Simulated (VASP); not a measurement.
# ZnAg (P4/mmm) in VASP: further runs

The runs below take ZnAg through single point, with r2SCAN.

Everything below comes from runs of VASP 6.6.1. Logs are shortened: lines on timing, memory, paths and dates and some standing lists are left out, and cuts for length are marked.

## (1) The cell of the first run

Symmetry: P4/mmm, No. 123, tetragonal system. The conventional cell has a = 3.061 Å, b = 3.061 Å, c = 3.109 Å, α = 90.00°, β = 90.00°, γ = 90.00°. Zn (site symmetry 4/mmm) has 8 Ag at 2.66 Å and 6 Zn at 3.06 to 3.11 Å within 3.5 Å. Within 3.5 Å of Ag (site symmetry 4/mmm) lie 8 Zn at 2.66 Å and 6 Ag at 3.06 to 3.11 Å.

## (2) Single point, r2SCAN (strain -0.030 along x and y, -0.015 along z)

Contents of POSCAR:

```
ZnAg
1.0
    3.0613200000      0.0000000000      0.0000000000
    0.0000000000      3.0613200000      0.0000000000
    0.0000000000      0.0000000000      3.1086600000
Zn Ag
1 1
Direct
    0.5000000000      0.5000000000      0.5000000000
    0.0000000000      0.0000000000      0.0000000000
```

Contents of INCAR.step1:

```
PREC = Accurate
ENCUT = 520
ISMEAR = 0
SIGMA = 0.15
LREAL = F
LASPH = T
NELM = 100
NBANDS = 18
GGA = PE
ALGO = Normal
EDIFF = 1E-4
LWAVE = T
LCHARG = F
```

Contents of INCAR.step2:

```
PREC = Accurate
ENCUT = 520
EDIFF = 1E-6
ISMEAR = 0
SIGMA = 0.15
LREAL = F
LASPH = T
NELM = 100
ALGO = Normal
ISIF = 2
LWAVE = F
LCHARG = F
METAGGA = R2SCAN
LMIXTAU = T
NBANDS = 18
ISTART = 1
```

Contents of KPOINTS:

```
Automatic mesh
0
Gamma
  16 16 16
```

Potentials or basis: VASP PAW PBE potentials, release 64 (Zn, Ag).

Started as:

```console
> cat potpaw_PBE.64/Zn/POTCAR potpaw_PBE.64/Ag/POTCAR > POTCAR
> cp INCAR.step1 INCAR
> mpirun -np 1 vasp_std > vasp.out
> cp INCAR.step2 INCAR
> mpirun -np 1 vasp_std > vasp.out
```

OUTCAR:

```text
PREC = Accurate
   ENCUT = 520
   EDIFF = 1E-6
   ISMEAR = 0
   LREAL = F
   LASPH = T
   NELM = 100
   ISIF = 2
   METAGGA = R2SCAN
   ISTART = 1

 ion  position               nearest neighbor table
   1  0.500  0.500  0.500-   2 2.66   2 2.66   2 2.66   2 2.66   2 2.66   2 2.66   2 2.66   2 2.66

   2  0.000  0.000  0.000-   1 2.66   1 2.66   1 2.66   1 2.66   1 2.66   1 2.66   1 2.66   1 2.66

  LATTYP: Found a simple tetragonal cell.
 ALAT       =     3.0613200000
 C/A-ratio  =     1.0154639175

  Lattice vectors:

 A1 = (   3.0613200000,   0.0000000000,   0.0000000000)
 A2 = (   0.0000000000,   3.0613200000,   0.0000000000)
 A3 = (   0.0000000000,   0.0000000000,   3.1086600000)

Analysis of symmetry for initial positions (statically):
=====================================================================
 Subroutine PRICEL returns:
 Original cell was already a primitive cell.

 Routine SETGRP: Setting up the symmetry group for a
 simple tetragonal supercell.

 Subroutine GETGRP returns: Found 16 space group operations
 (whereof 16 operations were pure point group operations)
 out of a pool of 16 trial point group operations.

The static configuration has the point symmetry D_4h.

Analysis of symmetry for dynamics (positions and initial velocities):
=====================================================================
 Subroutine PRICEL returns:
 Original cell was already a primitive cell.

 Routine SETGRP: Setting up the symmetry group for a
 simple tetragonal supercell.

 Subroutine GETGRP returns: Found 16 space group operations
 (whereof 16 operations were pure point group operations)
 out of a pool of 16 trial point group operations.

The dynamic configuration has the point symmetry D_4h.

 Subroutine INISYM returns: Found 16 space group operations
 (whereof 16 operations are pure point group operations),
 and found     1 'primitive' translations

----------------------------------------------------------------------------------------

                                     Primitive cell

  volume of cell :      29.1334

  direct lattice vectors                    reciprocal lattice vectors
     3.061320000  0.000000000  0.000000000     0.326656475  0.000000000  0.000000000
     0.000000000  3.061320000  0.000000000     0.000000000  0.326656475  0.000000000
     0.000000000  0.000000000  3.108660000     0.000000000  0.000000000  0.321682011

  length of vectors
     3.061320000  3.061320000  3.108660000     0.326656475  0.326656475  0.321682011

  position of ions in fractional coordinates (direct lattice)
     0.500000000  0.500000000  0.500000000
     0.000000000  0.000000000  0.000000000

  ion indices of the primitive-cell ions
   primitive index   ion index
                 1           1
                 2           2

----------------------------------------------------------------------------------------

 KPOINTS: Automatic mesh

Automatic generation of k-mesh.
 Grid dimensions read from file:
 generate k-points for:   16   16   16

 Generating k-lattice:

  Cartesian coordinates                     Fractional coordinates (reciprocal lattice)
     0.020416030  0.000000000  0.000000000     0.062500000  0.000000000  0.000000000
     0.000000000  0.020416030  0.000000000     0.000000000  0.062500000  0.000000000
     0.000000000  0.000000000  0.020105126     0.000000000  0.000000000  0.062500000

  Length of vectors
     0.020416030  0.020416030  0.020105126

  Shift w.r.t. Gamma in fractional coordinates (k-lattice)
     0.000000000  0.000000000  0.000000000

 Subroutine IBZKPT returns following result:
 ===========================================

 Found    405 irreducible k-points:

 Following reciprocal coordinates:
            Coordinates               Weight
  0.000000  0.000000  0.000000      1.000000
  0.062500  0.000000  0.000000      4.000000
  0.125000  0.000000  0.000000      4.000000
  0.187500  0.000000  0.000000      4.000000
  0.250000  0.000000  0.000000      4.000000
  0.312500  0.000000  0.000000      4.000000
[... 16 lines left out ...]
  0.437500  0.125000  0.000000      8.000000
  0.500000  0.125000  0.000000      4.000000
 [... further k-points ...]
   k-points           NKPTS =    405   k-points in BZ     NKDIM =    405   number of bands    NBANDS=     18
   number of dos      NEDOS =    301   number of ions     NIONS =      2
   total plane-waves  NPLWV =  13824
   dimension x,y,z NGX =    24 NGY =   24 NGZ =   24
   dimension x,y,z NGXF=    48 NGYF=   48 NGZF=   48
   ions per type =               1   1
   NGX,Y,Z   is equivalent  to a cutoff of  13.03, 13.03, 12.83 a.u.
   NGXF,Y,Z  is equivalent  to a cutoff of  26.07, 26.07, 25.67 a.u.
 SYSTEM =  unknown system
   PREC   = accura    normal or accurate (medium, high low for compatibility)
   ISTART =      1    job   : 0-new  1-cont  2-samecut
   ICHARG =      0    charge: 1-file 2-atom 10-const
   ISPIN  =      1    spin polarized calculation?
   LNONCOLLINEAR =      F non collinear calculations
   LSORBIT =      F    spin-orbit coupling
   LASPH  =      T    aspherical Exc in radial PAW
   ENCUT  =  520.0 eV  38.22 Ry    6.18 a.u.   5.69  5.69  5.78*2*pi/ulx,y,z
   NELM   =    100;   NELMIN=  2; NELMDL=  0     # of ELM steps
   EDIFF  = 0.1E-05   stopping-criterion for ELM
   LREAL  =      F    real-space projection
   EDIFFG = 0.1E-04   stopping-criterion for IOM
   NSW    =      0    number of steps for IOM
   IBRION =     -1    ionic relax: 0-MD 1-quasi-New 2-CG
   NFREE  =      0    steps in history (QN), initial steepest desc. (CG)
   ISIF   =      2    stress and relaxation
   ISYM   =      2    0-nonsym 1-usesym 2-fastsym
   POTIM  = 0.5000    time-step for ionic-motion
   TEBEG  =    0.0;   TEEND  =   0.0 temperature during run
   PSTRESS=    0.0 pullay stress
   NELECT =      23.0000    total number of electrons
   NUPDOWN=      -1.0000    fix difference up-down
   EMIN   =  10.00;   EMAX   =-10.00  energy-range for DOS
   EFERMI =   0.00;   METHOD = LEGACY
   ISMEAR =     0;   SIGMA  =   0.15  broadening in eV -4-tet -1-fermi 0-gaus
   EFERMI_NEDOS =   21; number of points for ismear=-14 and -15
   IALGO  =     38    algorithm
   IMIX   =      4    mixing-type and parameters
     AMIX     =   0.40;   BMIX     =  1.00
     AMIX_MAG =   1.60;   BMIX_MAG =  1.00
  volume/ion in A,a.u.               =      14.57        98.30
  Fermi-wavevector in a.u.,A,eV,Ry     =   1.513052  2.859254 31.148180  2.289327
  Thomas-Fermi vector in A             =   2.622895
   LORBIT       =      0    0 simple, 1 ext, 2 COOP (PROOUT), +10 PAW based schemes
   METAGGA = R2SCAN    functional components
   LHFCALC =     F    Hartree Fock is set to
   AEXX    =    0.0000 exact exchange contribution
   IVDW    =     0    specifies the selected vdW correction
   LEPSILON=     F    determine dielectric tensor
   LRPA    =     F    only Hartree local field effects (RPA)
 non-spin polarized calculation
 Gauss-broadening in eV      SIGMA  =   0.15
  energy-cutoff  :      520.00
  volume of cell :       29.13
 maximum number of plane-waves:       812
 NGX is ok and might be reduce to    24
   NGX = 11   NGY = 11   NGZ = 11

 number of electron      22.9999979 magnetization

 Free energy of the ion-electron system (eV)
  ---------------------------------------------------
  ext. energy  EPLUGINS =         0.00000000
  ---------------------------------------------------
  free energy    TOTEN  =       -30.27699629 eV

  energy without entropy =      -30.27092857  energy(sigma->0) =      -30.27396243

 E-fermi :   7.1641     XC(G=0): -13.5774

 val. band max:        7.1554683356   @ k =   0.4375   0.2500   0.5000
 cond. band min:       7.1645719039   @ k =   0.3750   0.3125   0.1250
 fundamental gap:      0.0091035683
 Fermi energy:         7.1641114961

 k-point     1 :       0.0000    0.0000    0.0000
  band No.  band energies     occupation
      1      -3.3100      2.00000
      2      -1.5011      2.00000
      3      -1.4961      2.00000
      4      -0.7266      2.00000
      5      -0.7266      2.00000
      6      -0.6985      2.00000
[... 10 lines left out ...]
     17      19.4019      0.00000
     18      27.5037      0.00000

 k-point     2 :       0.0625    0.0000    0.0000
  band No.  band energies     occupation
      1      -3.2378      2.00000
      2      -1.4839      2.00000
      3      -1.4747      2.00000
      4      -0.7278      2.00000
      5      -0.7199      2.00000
      6      -0.7000      2.00000
[... 10 lines left out ...]
     17      20.0192      0.00000
     18      27.4396      0.00000

 k-point     3 :       0.1250    0.0000    0.0000
  band No.  band energies     occupation
      1      -3.0238      2.00000
      2      -1.4361      2.00000
      3      -1.4109      2.00000
      4      -0.7312      2.00000
      5      -0.7040      2.00000
      6      -0.7008      2.00000
[... 10 lines left out ...]
     17      21.6723      0.00000
     18      26.7299      0.00000

 k-point     4 :       0.1875    0.0000    0.0000
  band No.  band energies     occupation
      1      -2.6771      2.00000
      2      -1.3618      2.00000
      3      -1.3132      2.00000
      4      -0.7354      2.00000
      5      -0.7093      2.00000
      6      -0.6717      2.00000
[... 375 lines left out ...]
      4      -0.8119      2.00000
      5      -0.6264      2.00000
      6      -0.3379      2.00000
[... 10 lines left out ...]
     17      21.9779      0.00000
     18      22.4809      0.00000

 k-point    23 :       0.4375    0.1250    0.0000
  band No.  band energies     occupation
      1      -1.1366      2.00000
      2      -0.9861      2.00000
      3      -0.9065      2.00000
      4      -0.8014      2.00000
      5      -0.6420      2.00000
      6       0.0652      2.00000
[... 10 lines left out ...]
     17      20.6445      0.00000
     18      22.5924      0.00000

 k-point    24 :       0.5000    0.1250    0.0000
  band No.  band energies     occupation
      1      -1.1018      2.00000
      2      -0.9410      2.00000
      3      -0.9226      2.00000
      4      -0.7957      2.00000
      5      -0.6498      2.00000
      6       0.2970      2.00000
[... 10 lines left out ...]
     17      19.7710      0.00000
     18      22.5897      0.00000

 [... further k-points ...]

------------------------ aborting loop because EDIFF is reached ----------------------------------------

  FORCE on cell =-STRESS in cart. coord.  units (eV):
  Direction    XX          YY          ZZ          XY          YZ          ZX
  --------------------------------------------------------------------------------------
  -------------------------------------------------------------------------------------
  Total        1.5072220      1.5072220      1.4799505      0.0000000      0.0000000      0.0000000
  in kB       82.8890432     82.8890432     81.3892570      0.0000000      0.0000000      0.0000000
  external PRESSURE =      82.3891145 kB  Pullay stress =       0.0000000 kB

 VOLUME and BASIS-vectors are now :
 -----------------------------------------------------------------------------
  energy-cutoff  :      520.00
  volume of cell :       29.13
      direct lattice vectors                 reciprocal lattice vectors
     3.061320000  0.000000000  0.000000000     0.326656475  0.000000000  0.000000000
     0.000000000  3.061320000  0.000000000     0.000000000  0.326656475  0.000000000
     0.000000000  0.000000000  3.108660000     0.000000000  0.000000000  0.321682011

 POSITION                                       TOTAL-FORCE (eV/Angst)
 -----------------------------------------------------------------------------------
      1.53066      1.53066      1.55433         0.000000      0.000000      0.000000
      0.00000      0.00000      0.00000         0.000000      0.000000      0.000000
 -----------------------------------------------------------------------------------
    total drift:                                0.000000      0.000000     -0.000000

  FREE ENERGIE OF THE ION-ELECTRON SYSTEM (eV)
  ---------------------------------------------------
  free  energy   TOTEN  =       -30.2769962903 eV

  energy  without entropy=      -30.2709285691  energy(sigma->0) =      -30.27396243
```

Wall time 5.1 min (1 thread of AMD EPYC 9R45 (Zen 5), shared host); peak memory 0.3 GiB.

Results:

```
Free energy            : -30.2770 eV
Pressure               : 8.2 GPa
Band gap on the k mesh : zero (an odd number of electrons rules out a gap without spin polarisation)
```

Stress tensor (GPa, compression positive):
```
8.29 0.00 0.00
0.00 8.29 0.00
0.00 0.00 8.14
```

Levels at points of the mesh, in eV from the Fermi level:
| k point | band 9 | band 10 | band 11 | band 12 | band 13 | band 14 | band 15 | band 16 |
| --- | --- | --- | --- | --- | --- | --- | --- | --- |
| (0.00, 0.00, 0.00) | -4.76 | -4.76 | -4.75 | 5.51 | 6.02 | 6.02 | 11.56 | 11.94 |
| (0.50, 0.00, 0.00) | -5.71 | -5.56 | -4.95 | -2.78 | 11.37 | 11.45 | 11.88 | 12.18 |
| (0.50, 0.50, 0.00) | -4.98 | -4.34 | -1.91 | -1.91 | 2.02 | 2.78 | 11.74 | 14.09 |
| (0.00, 0.00, 0.50) | -5.69 | -5.69 | -4.91 | -2.96 | 11.49 | 11.73 | 11.73 | 12.56 |
| (0.50, 0.00, 0.50) | -4.94 | -4.39 | -2.03 | -1.99 | 1.87 | 2.60 | 12.11 | 14.41 |
| (0.50, 0.50, 0.50) | -4.37 | -4.31 | 2.35 | 4.39 | 4.39 | 4.44 | 5.08 | 5.08 |

Caveat: the cell differs from its parent crystal (strain -0.030 along x and y, -0.015 along z); the cell stands under pressure; the PAW data sets were made with another functional, which shifts forces and pressure a little.

## (3) Single point, r2SCAN (strain -0.030 along x and y, +0.000 along z)

POSCAR, as its differences from that of step 2:

```diff
@@ -4,3 +4,3 @@
     0.0000000000      3.0613200000      0.0000000000
-    0.0000000000      0.0000000000      3.1086600000
+    0.0000000000      0.0000000000      3.1560000000
 Zn Ag
```

Contents of INCAR.step1:

```
SYSTEM = ZnAg
PREC = Accurate
ENCUT = 520
ISMEAR = 0
SIGMA = 0.15
LREAL = .FALSE.
LASPH = .TRUE.
NELM = 60
NBANDS = 18
GGA = PE
ALGO = Normal
EDIFF = 1E-4
LWAVE = .TRUE.
LCHARG = .FALSE.
```

Contents of INCAR.step2:

```
SYSTEM = ZnAg
PREC = Accurate
ENCUT = 520
EDIFF = 1E-7
ISMEAR = 0
SIGMA = 0.15
LREAL = .FALSE.
LASPH = .TRUE.
NELM = 60
ALGO = Normal
ISIF = 2
LWAVE = .FALSE.
LCHARG = .FALSE.
METAGGA = R2SCAN
LMIXTAU = .TRUE.
NBANDS = 18
ISTART = 1
```

Contents of KPOINTS:

```
Automatic mesh
0
G
  16 16 16
  0 0 0
```

Potentials or basis: VASP PAW PBE potentials, release 64 (Zn, Ag).

Started as:

```console
> cat potpaw_PBE.64/Zn/POTCAR potpaw_PBE.64/Ag/POTCAR > POTCAR
> cp INCAR.step1 INCAR
> mpirun -np 1 vasp_std > vasp.out
> cp INCAR.step2 INCAR
> mpirun -np 1 vasp_std > vasp.out
```

OUTCAR:

```text
SYSTEM = ZnAg
   PREC = Accurate
   ENCUT = 520
   EDIFF = 1E-7
   ISMEAR = 0
   LREAL = .FALSE.
   LASPH = .TRUE.
   NELM = 60
   ISIF = 2
   METAGGA = R2SCAN
   ISTART = 1

 ion  position               nearest neighbor table
   1  0.500  0.500  0.500-   2 2.68   2 2.68   2 2.68   2 2.68   2 2.68   2 2.68   2 2.68   2 2.68

   2  0.000  0.000  0.000-   1 2.68   1 2.68   1 2.68   1 2.68   1 2.68   1 2.68   1 2.68   1 2.68

  LATTYP: Found a simple tetragonal cell.
 ALAT       =     3.0613200000
 C/A-ratio  =     1.0309278351

  Lattice vectors:

 A1 = (   3.0613200000,   0.0000000000,   0.0000000000)
 A2 = (   0.0000000000,   3.0613200000,   0.0000000000)
 A3 = (   0.0000000000,   0.0000000000,   3.1560000000)

Analysis of symmetry for initial positions (statically):
=====================================================================
 Subroutine PRICEL returns:
 Original cell was already a primitive cell.

 Routine SETGRP: Setting up the symmetry group for a
 simple tetragonal supercell.

 Subroutine GETGRP returns: Found 16 space group operations
 (whereof 16 operations were pure point group operations)
 out of a pool of 16 trial point group operations.

The static configuration has the point symmetry D_4h.
[... 161 lines left out ...]

 E-fermi :   6.9854     XC(G=0): -13.4753

 val. band max:        6.9707549152   @ k =   0.3750   0.3125   0.5000
 cond. band min:       6.9974424714   @ k =   0.4375   0.4375   0.3125
 fundamental gap:      0.0266875562
 Fermi energy:         6.9853767234

 k-point     1 :       0.0000    0.0000    0.0000
  band No.  band energies     occupation
      1      -3.3600      2.00000
      2      -1.6085      2.00000
      3      -1.5996      2.00000
      4      -0.8751      2.00000
      5      -0.8751      2.00000
      6      -0.8226      2.00000
[... 481 lines left out ...]
      5      -0.8026      2.00000
      6       0.2227      2.00000
[... 10 lines left out ...]
     17      19.2001      0.00000
     18      21.9946      0.00000

 [... further k-points ...]

------------------------ aborting loop because EDIFF is reached ----------------------------------------

  FORCE on cell =-STRESS in cart. coord.  units (eV):
  Direction    XX          YY          ZZ          XY          YZ          ZX
  --------------------------------------------------------------------------------------
  -------------------------------------------------------------------------------------
  Total        1.1331583      1.1331583      1.0968613      0.0000000     -0.0000000      0.0000000
  in kB       61.3828014     61.3828014     59.4166057      0.0000000     -0.0000000      0.0000000
  external PRESSURE =      60.7274029 kB  Pullay stress =       0.0000000 kB

 VOLUME and BASIS-vectors are now :
 -----------------------------------------------------------------------------
  energy-cutoff  :      520.00
  volume of cell :       29.58
      direct lattice vectors                 reciprocal lattice vectors
     3.061320000  0.000000000  0.000000000     0.326656475  0.000000000  0.000000000
     0.000000000  3.061320000  0.000000000     0.000000000  0.326656475  0.000000000
     0.000000000  0.000000000  3.156000000     0.000000000  0.000000000  0.316856781

 POSITION                                       TOTAL-FORCE (eV/Angst)
 -----------------------------------------------------------------------------------
      1.53066      1.53066      1.57800         0.000000      0.000000      0.000000
      0.00000      0.00000      0.00000         0.000000      0.000000      0.000000
 -----------------------------------------------------------------------------------
    total drift:                                0.000000      0.000000     -0.000000

  FREE ENERGIE OF THE ION-ELECTRON SYSTEM (eV)
  ---------------------------------------------------
  free  energy   TOTEN  =       -30.2963285357 eV

  energy  without entropy=      -30.2906957914  energy(sigma->0) =      -30.29351216
```

OUTCAR.step1:

```text
SYSTEM = ZnAg
   PREC = Accurate
   ENCUT = 520
   ISMEAR = 0
   LREAL = .FALSE.
   LASPH = .TRUE.
[... 728 lines left out ...]
      1.53066      1.53066      1.57800         0.000000      0.000000      0.000000
      0.00000      0.00000      0.00000         0.000000      0.000000      0.000000
 -----------------------------------------------------------------------------------
    total drift:                                0.000000      0.000000     -0.000000

  FREE ENERGIE OF THE ION-ELECTRON SYSTEM (eV)
  ---------------------------------------------------
  free  energy   TOTEN  =        -3.8385740364 eV

  energy  without entropy=       -3.8327017408  energy(sigma->0) =       -3.83563789
```

Wall time 5.2 min (1 thread of AMD EPYC 9R45 (Zen 5), shared host); peak memory 0.3 GiB.

What came out:

```yaml
Free_energy: -30.2963 eV
Pressure: 6.1 GPa
Band_gap_on_the_k_mesh: zero (an odd number of electrons rules out a gap without spin polarisation)
```

Stress tensor (GPa, compression positive):
```
6.14 0.00 0.00
0.00 6.14 0.00
0.00 0.00 5.94
```

Caveat: the cell differs from its parent crystal (strain -0.030 along x and y, +0.000 along z); the cell stands under pressure; the PAW data sets were made with another functional, which shifts forces and pressure a little.

The gap in the log of VASP goes by the Fermi energy; the results here count the filled bands.